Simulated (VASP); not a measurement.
# Si (I4_1/amd) in VASP: single point with r2SCAN

Aim: the single point of Si with r2SCAN.

All numbers are computed with VASP 6.6.1; they aren't measurements. Logs are shortened: lines on timing, memory, paths and dates and some standing lists are left out, and cuts for length are marked.

## (1) The cell of the first run

The structure is tetragonal, space group I4_1/amd (No. 141). Conventional cell: a = 3.778 Å, b = 3.778 Å, c = 5.610 Å, α = 90.00°, β = 90.00°, γ = 90.00°. Within 3.1 Å of Si (site symmetry -4m2) lie 4 Si at 2.35 Å.

## (2) Single point, r2SCAN

POSCAR reads:

```
Si
1.0
    0.0000000000      2.6716644366      2.8052476584
    2.6716644366      0.0000000000      2.8052476584
    2.6716644366      2.6716644366      0.0000000000
Si
2
Direct
    0.5000000000      0.5000000000      0.5000000000
    0.7500000000      0.7500000000      0.7500000000
```

INCAR.step1 reads:

```
ALGO = Normal ; EDIFF = 1E-4
ENCUT = 520 ; GGA = PE
ISMEAR = 0 ; LASPH = T
LCHARG = F ; LREAL = F
LWAVE = T ; NBANDS = 11
NELM = 60 ; PREC = Accurate
SIGMA = 0.05
```

INCAR.step2 reads:

```
ALGO = Normal ; EDIFF = 1E-6
ENCUT = 520 ; ISIF = 2
ISMEAR = 0 ; ISTART = 1
LASPH = T ; LCHARG = F
LMIXTAU = T ; LREAL = F
LWAVE = F ; METAGGA = R2SCAN
NBANDS = 11 ; NELM = 60
PREC = Accurate ; SIGMA = 0.05
```

KPOINTS reads:

```
k-points
0
Gamma
  10 10 10
```

Potentials or basis: VASP PAW PBE potentials, release 64 (Si).

Command:

```sh
$ cat potpaw_PBE.64/Si/POTCAR > POTCAR
$ cp INCAR.step1 INCAR
$ mpirun -np 1 vasp_std > vasp.out
$ cp INCAR.step2 INCAR
$ mpirun -np 1 vasp_std > vasp.out
```

OUTCAR:

```text
EDIFF = 1E-6
   ENCUT = 520
   ISIF = 2
   ISMEAR = 0
   ISTART = 1
   LASPH = T
   LREAL = F
   METAGGA = R2SCAN
   NELM = 60
   PREC = Accurate

 ion  position               nearest neighbor table
   1  0.500  0.500  0.500-   2 2.35   2 2.35   2 2.35   2 2.35
   2  0.750  0.750  0.750-   1 2.35   1 2.35   1 2.35   1 2.35

  LATTYP: Found a body centered tetragonal cell.
 ALAT       =     3.7783040803
 C/A-ratio  =     1.4849242405

  Lattice vectors:

 A1 = (  -2.6716644366,   0.0000000000,   2.8052476584)
 A2 = (   2.6716644366,   0.0000000000,   2.8052476584)
 A3 = (   0.0000000000,   2.6716644366,  -2.8052476584)

Analysis of symmetry for initial positions (statically):
=====================================================================
 Subroutine PRICEL returns:
 Original cell was already a primitive cell.

 Routine SETGRP: Setting up the symmetry group for a
 body centered tetragonal supercell.

 Subroutine GETGRP returns: Found 16 space group operations
 (whereof  8 operations were pure point group operations)
 out of a pool of 16 trial point group operations.

The static configuration has the point symmetry D_2d.
 The point group associated with its full space group is D_4h.

Analysis of symmetry for dynamics (positions and initial velocities):
=====================================================================
 Subroutine PRICEL returns:
 Original cell was already a primitive cell.

 Routine SETGRP: Setting up the symmetry group for a
 body centered tetragonal supercell.

 Subroutine GETGRP returns: Found 16 space group operations
 (whereof  8 operations were pure point group operations)
 out of a pool of 16 trial point group operations.

The dynamic configuration has the point symmetry D_2d.
 The point group associated with its full space group is D_4h.

 Subroutine INISYM returns: Found 16 space group operations
 (whereof  8 operations are pure point group operations),
 and found     1 'primitive' translations

----------------------------------------------------------------------------------------

                                     Primitive cell

  volume of cell :      40.0465

  direct lattice vectors                    reciprocal lattice vectors
     0.000000000  2.671664437  2.805247658    -0.187149252  0.187149252  0.178237383
     2.671664437  0.000000000  2.805247658     0.187149252 -0.187149252  0.178237383
     2.671664437  2.671664437  0.000000000     0.187149252  0.187149252 -0.178237383

  length of vectors
     3.873913433  3.873913433  3.778304080     0.319089720  0.319089720  0.319089720

  position of ions in fractional coordinates (direct lattice)
     0.500000000  0.500000000  0.500000000
     0.750000000  0.750000000  0.750000000

  ion indices of the primitive-cell ions
   primitive index   ion index
                 1           1
                 2           2

----------------------------------------------------------------------------------------

 KPOINTS: k-points

Automatic generation of k-mesh.
 Grid dimensions read from file:
 generate k-points for:   10   10   10

 Generating k-lattice:

  Cartesian coordinates                     Fractional coordinates (reciprocal lattice)
    -0.018714925  0.018714925  0.017823738     0.100000000 -0.000000000  0.000000000
     0.018714925 -0.018714925  0.017823738    -0.000000000  0.100000000  0.000000000
     0.018714925  0.018714925 -0.017823738     0.000000000  0.000000000  0.100000000

  Length of vectors
     0.031908972  0.031908972  0.031908972

  Shift w.r.t. Gamma in fractional coordinates (k-lattice)
     0.000000000  0.000000000  0.000000000

 Subroutine IBZKPT returns following result:
 ===========================================

 Found    102 irreducible k-points:

 Following reciprocal coordinates:
            Coordinates               Weight
  0.000000  0.000000  0.000000      1.000000
  0.100000  0.000000  0.000000      8.000000
  0.200000  0.000000  0.000000      8.000000
  0.300000 -0.000000  0.000000      8.000000
  0.400000 -0.000000  0.000000      8.000000
  0.500000 -0.000000  0.000000      4.000000
[... 16 lines left out ...]
  0.300000  0.300000  0.000000      2.000000
  0.400000  0.300000  0.000000      8.000000
 [... further k-points ...]
   k-points           NKPTS =    102   k-points in BZ     NKDIM =    102   number of bands    NBANDS=     11
   number of dos      NEDOS =    301   number of ions     NIONS =      2
   total plane-waves  NPLWV =  25200
   dimension x,y,z NGX =    30 NGY =   30 NGZ =   28
   dimension x,y,z NGXF=    60 NGYF=   60 NGZF=   56
   ions per type =               2
   NGX,Y,Z   is equivalent  to a cutoff of  12.87, 12.87, 12.32 a.u.
   NGXF,Y,Z  is equivalent  to a cutoff of  25.75, 25.75, 24.64 a.u.
 SYSTEM =  unknown system
   PREC   = accura    normal or accurate (medium, high low for compatibility)
   ISTART =      1    job   : 0-new  1-cont  2-samecut
   ICHARG =      0    charge: 1-file 2-atom 10-const
   ISPIN  =      1    spin polarized calculation?
   LNONCOLLINEAR =      F non collinear calculations
   LSORBIT =      F    spin-orbit coupling
   LASPH  =      T    aspherical Exc in radial PAW
   ENCUT  =  520.0 eV  38.22 Ry    6.18 a.u.   7.20  7.20  7.03*2*pi/ulx,y,z
   NELM   =     60;   NELMIN=  2; NELMDL=  0     # of ELM steps
   EDIFF  = 0.1E-05   stopping-criterion for ELM
   LREAL  =      F    real-space projection
   EDIFFG = 0.1E-04   stopping-criterion for IOM
   NSW    =      0    number of steps for IOM
   IBRION =     -1    ionic relax: 0-MD 1-quasi-New 2-CG
   NFREE  =      0    steps in history (QN), initial steepest desc. (CG)
   ISIF   =      2    stress and relaxation
   ISYM   =      2    0-nonsym 1-usesym 2-fastsym
   POTIM  = 0.5000    time-step for ionic-motion
   TEBEG  =    0.0;   TEEND  =   0.0 temperature during run
   PSTRESS=    0.0 pullay stress
   NELECT =       8.0000    total number of electrons
   NUPDOWN=      -1.0000    fix difference up-down
   EMIN   =  10.00;   EMAX   =-10.00  energy-range for DOS
   EFERMI =   0.00;   METHOD = LEGACY
   ISMEAR =     0;   SIGMA  =   0.05  broadening in eV -4-tet -1-fermi 0-gaus
   EFERMI_NEDOS =   21; number of points for ismear=-14 and -15
   IALGO  =     38    algorithm
   IMIX   =      4    mixing-type and parameters
     AMIX     =   0.40;   BMIX     =  1.00
     AMIX_MAG =   1.60;   BMIX_MAG =  1.00
  volume/ion in A,a.u.               =      20.02       135.12
  Fermi-wavevector in a.u.,A,eV,Ry     =   0.957010  1.808487 12.461143  0.915868
  Thomas-Fermi vector in A             =   2.085990
   LORBIT       =      0    0 simple, 1 ext, 2 COOP (PROOUT), +10 PAW based schemes
   METAGGA = R2SCAN    functional components
   LHFCALC =     F    Hartree Fock is set to
   AEXX    =    0.0000 exact exchange contribution
   IVDW    =     0    specifies the selected vdW correction
   LEPSILON=     F    determine dielectric tensor
   LRPA    =     F    only Hartree local field effects (RPA)
 non-spin polarized calculation
 Gauss-broadening in eV      SIGMA  =   0.05
  energy-cutoff  :      520.00
  volume of cell :       40.05
 maximum number of plane-waves:      1090
 NGX is ok and might be reduce to    30
   NGX = 15   NGY = 15   NGZ = 13

 number of electron       8.0000000 magnetization

 Free energy of the ion-electron system (eV)
  ---------------------------------------------------
  ext. energy  EPLUGINS =         0.00000000
  ---------------------------------------------------
  free energy    TOTEN  =       -17.52725199 eV

  energy without entropy =      -17.52725199  energy(sigma->0) =      -17.52725199

 E-fermi :   6.1044     XC(G=0):  -9.8565

 val. band max:        5.8723219547   @ k =   0.0000   0.0000   0.0000
 cond. band min:       6.3726507592   @ k =   0.4000   0.0000   0.4000
 fundamental gap:      0.5003288045
 Fermi energy:         6.1044261838

 k-point     1 :       0.0000    0.0000    0.0000
  band No.  band energies     occupation
      1      -6.7847      2.00000
      2       5.4823      2.00000
      3       5.8723      2.00000
      4       5.8723      2.00000
      5       8.4454      0.00000
      6       8.4454      0.00000
      7       8.6393      0.00000
      8       9.6862      0.00000
      9      13.3913      0.00000
     10      14.3399      0.00000
     11      14.4477      0.00000

 k-point     2 :       0.1000    0.0000    0.0000
  band No.  band energies     occupation
      1      -6.6468      2.00000
      2       4.5517      2.00000
      3       5.4121      2.00000
      4       5.6777      2.00000
      5       8.5342      0.00000
      6       8.7604      0.00000
      7       8.9307      0.00000
      8      10.5635      0.00000
      9      13.1116      0.00000
     10      13.9206      0.00000
     11      14.9885      0.00000

 k-point     3 :       0.2000    0.0000    0.0000
  band No.  band energies     occupation
      1      -6.2395      2.00000
      2       2.6316      2.00000
      3       4.9539      2.00000
      4       5.3085      2.00000
      5       8.2313      0.00000
      6       9.3549      0.00000
      7       9.3903      0.00000
      8      12.3175      0.00000
      9      13.0429      0.00000
     10      13.4483      0.00000
     11      15.6531      0.00000

 k-point     4 :       0.3000   -0.0000    0.0000
  band No.  band energies     occupation
      1      -5.5911      2.00000
      2       0.7603      2.00000
      3       4.5573      2.00000
      4       4.9894      2.00000
      5       7.8607      0.00000
      6       9.4815      0.00000
      7       9.6532      0.00000
      8      13.6825      0.00000
      9      13.8102      0.00000
     10      14.0981      0.00000
     11      15.4689      0.00000

 k-point     5 :       0.4000   -0.0000    0.0000
  band No.  band energies     occupation
      1      -4.8041      2.00000
      2      -0.7912      2.00000
      3       4.3023      2.00000
      4       4.7906      2.00000
      5       7.6039      0.00000
      6       9.3356      0.00000
      7       9.5931      0.00000
      8      14.2256      0.00000
      9      15.1210      0.00000
     10      15.3432      0.00000
     11      16.7440      0.00000
[... 211 lines left out ...]
 k-point    21 :      -0.3000    0.2000    0.0000
  band No.  band energies     occupation
      1      -4.5683      2.00000
      2      -0.3021      2.00000
      3       1.9489      2.00000
      4       4.6236      2.00000
      5       8.8114      0.00000
      6      10.4525      0.00000
      7      10.6489      0.00000
      8      12.8674      0.00000
      9      13.0299      0.00000
     10      16.2192      0.00000
     11      18.1660      0.00000

 k-point    22 :      -0.2000    0.2000    0.0000
  band No.  band energies     occupation
      1      -5.3297      2.00000
      2       1.0235      2.00000
      3       2.4315      2.00000
      4       5.1027      2.00000
      5       9.2581      0.00000
      6      10.0106      0.00000
      7      10.1035      0.00000
      8      11.8210      0.00000
      9      12.3797      0.00000
     10      17.0598      0.00000
     11      17.7238      0.00000

 k-point    23 :       0.3000    0.3000    0.0000
  band No.  band energies     occupation
      1      -5.2387      2.00000
      2       0.9090      2.00000
      3       3.6185      2.00000
      4       3.6185      2.00000
      5       7.1015      0.00000
      6       8.5027      0.00000
      7      12.7950      0.00000
      8      12.7950      0.00000
      9      15.3310      0.00000
     10      16.0754      0.00000
     11      18.7178      0.00000

 k-point    24 :       0.4000    0.3000    0.0000
  band No.  band energies     occupation
      1      -4.6158      2.00000
      2      -0.0974      2.00000
      3       2.8911      2.00000
      4       3.4190      2.00000
      5       7.2996      0.00000
      6       8.4634      0.00000
      7      13.1063      0.00000
      8      13.3420      0.00000
      9      16.9388      0.00000
     10      17.0842      0.00000
     11      18.5435      0.00000

 [... further k-points ...]

------------------------ aborting loop because EDIFF is reached ----------------------------------------

  FORCE on cell =-STRESS in cart. coord.  units (eV):
  Direction    XX          YY          ZZ          XY          YZ          ZX
  --------------------------------------------------------------------------------------
  -------------------------------------------------------------------------------------
  Total        0.5729995      0.5729995     -0.8366100      0.0000000      0.0000000      0.0000000
  in kB       22.9244983     22.9244983    -33.4709952      0.0000000      0.0000000      0.0000000
  external PRESSURE =       4.1260004 kB  Pullay stress =       0.0000000 kB

 VOLUME and BASIS-vectors are now :
 -----------------------------------------------------------------------------
  energy-cutoff  :      520.00
  volume of cell :       40.05
      direct lattice vectors                 reciprocal lattice vectors
     0.000000000  2.671664437  2.805247658    -0.187149252  0.187149252  0.178237383
     2.671664437  0.000000000  2.805247658     0.187149252 -0.187149252  0.178237383
     2.671664437  2.671664437  0.000000000     0.187149252  0.187149252 -0.178237383

 POSITION                                       TOTAL-FORCE (eV/Angst)
 -----------------------------------------------------------------------------------
      2.67166      2.67166      2.80525         0.000000      0.000000     -0.000000
      4.00750      4.00750      4.20787        -0.000000     -0.000000      0.000000
 -----------------------------------------------------------------------------------
    total drift:                                0.000000     -0.000000     -0.000000

  FREE ENERGIE OF THE ION-ELECTRON SYSTEM (eV)
  ---------------------------------------------------
  free  energy   TOTEN  =       -17.5272519886 eV

  energy  without entropy=      -17.5272519886  energy(sigma->0) =      -17.52725199
```

It took 5.6 min on 1 thread of Intel Xeon Platinum 8259CL at 2.50GHz (Skylake/Cascade Lake), shared host; peak memory 0.17 GiB.

What came out:

```
Free energy            : -17.5273 eV
Pressure               : 0.4 GPa
Band gap on the k mesh : 0.50 eV, indirect (least direct gap 2.57 eV)
```

Stress tensor (GPa, compression positive):
```
 2.29  0.00  0.00
 0.00  2.29  0.00
 0.00  0.00 -3.35
```

Levels at points of the mesh, in eV from the valence-band top:
| k point | band 2 | band 3 | band 4 | band 5 | band 6 | band 7 |
| --- | --- | --- | --- | --- | --- | --- |
| (0.00, 0.00, 0.00) | -0.39 | 0.00 | 0.00 | 2.57 | 2.57 | 2.77 |
| (0.50, 0.00, 0.00) | -7.40 | -1.66 | -1.15 | 1.64 | 3.39 | 3.65 |
| (0.50, 0.50, 0.00) | -8.49 | -2.88 | -2.88 | 1.07 | 1.07 | 10.79 |
| (0.50, 0.00, 0.50) | -8.19 | -3.26 | -3.26 | 0.66 | 0.66 | 10.35 |

Caveat: the PAW data sets were made with another functional, which shifts forces and pressure a little. A k mesh can miss the band edges.
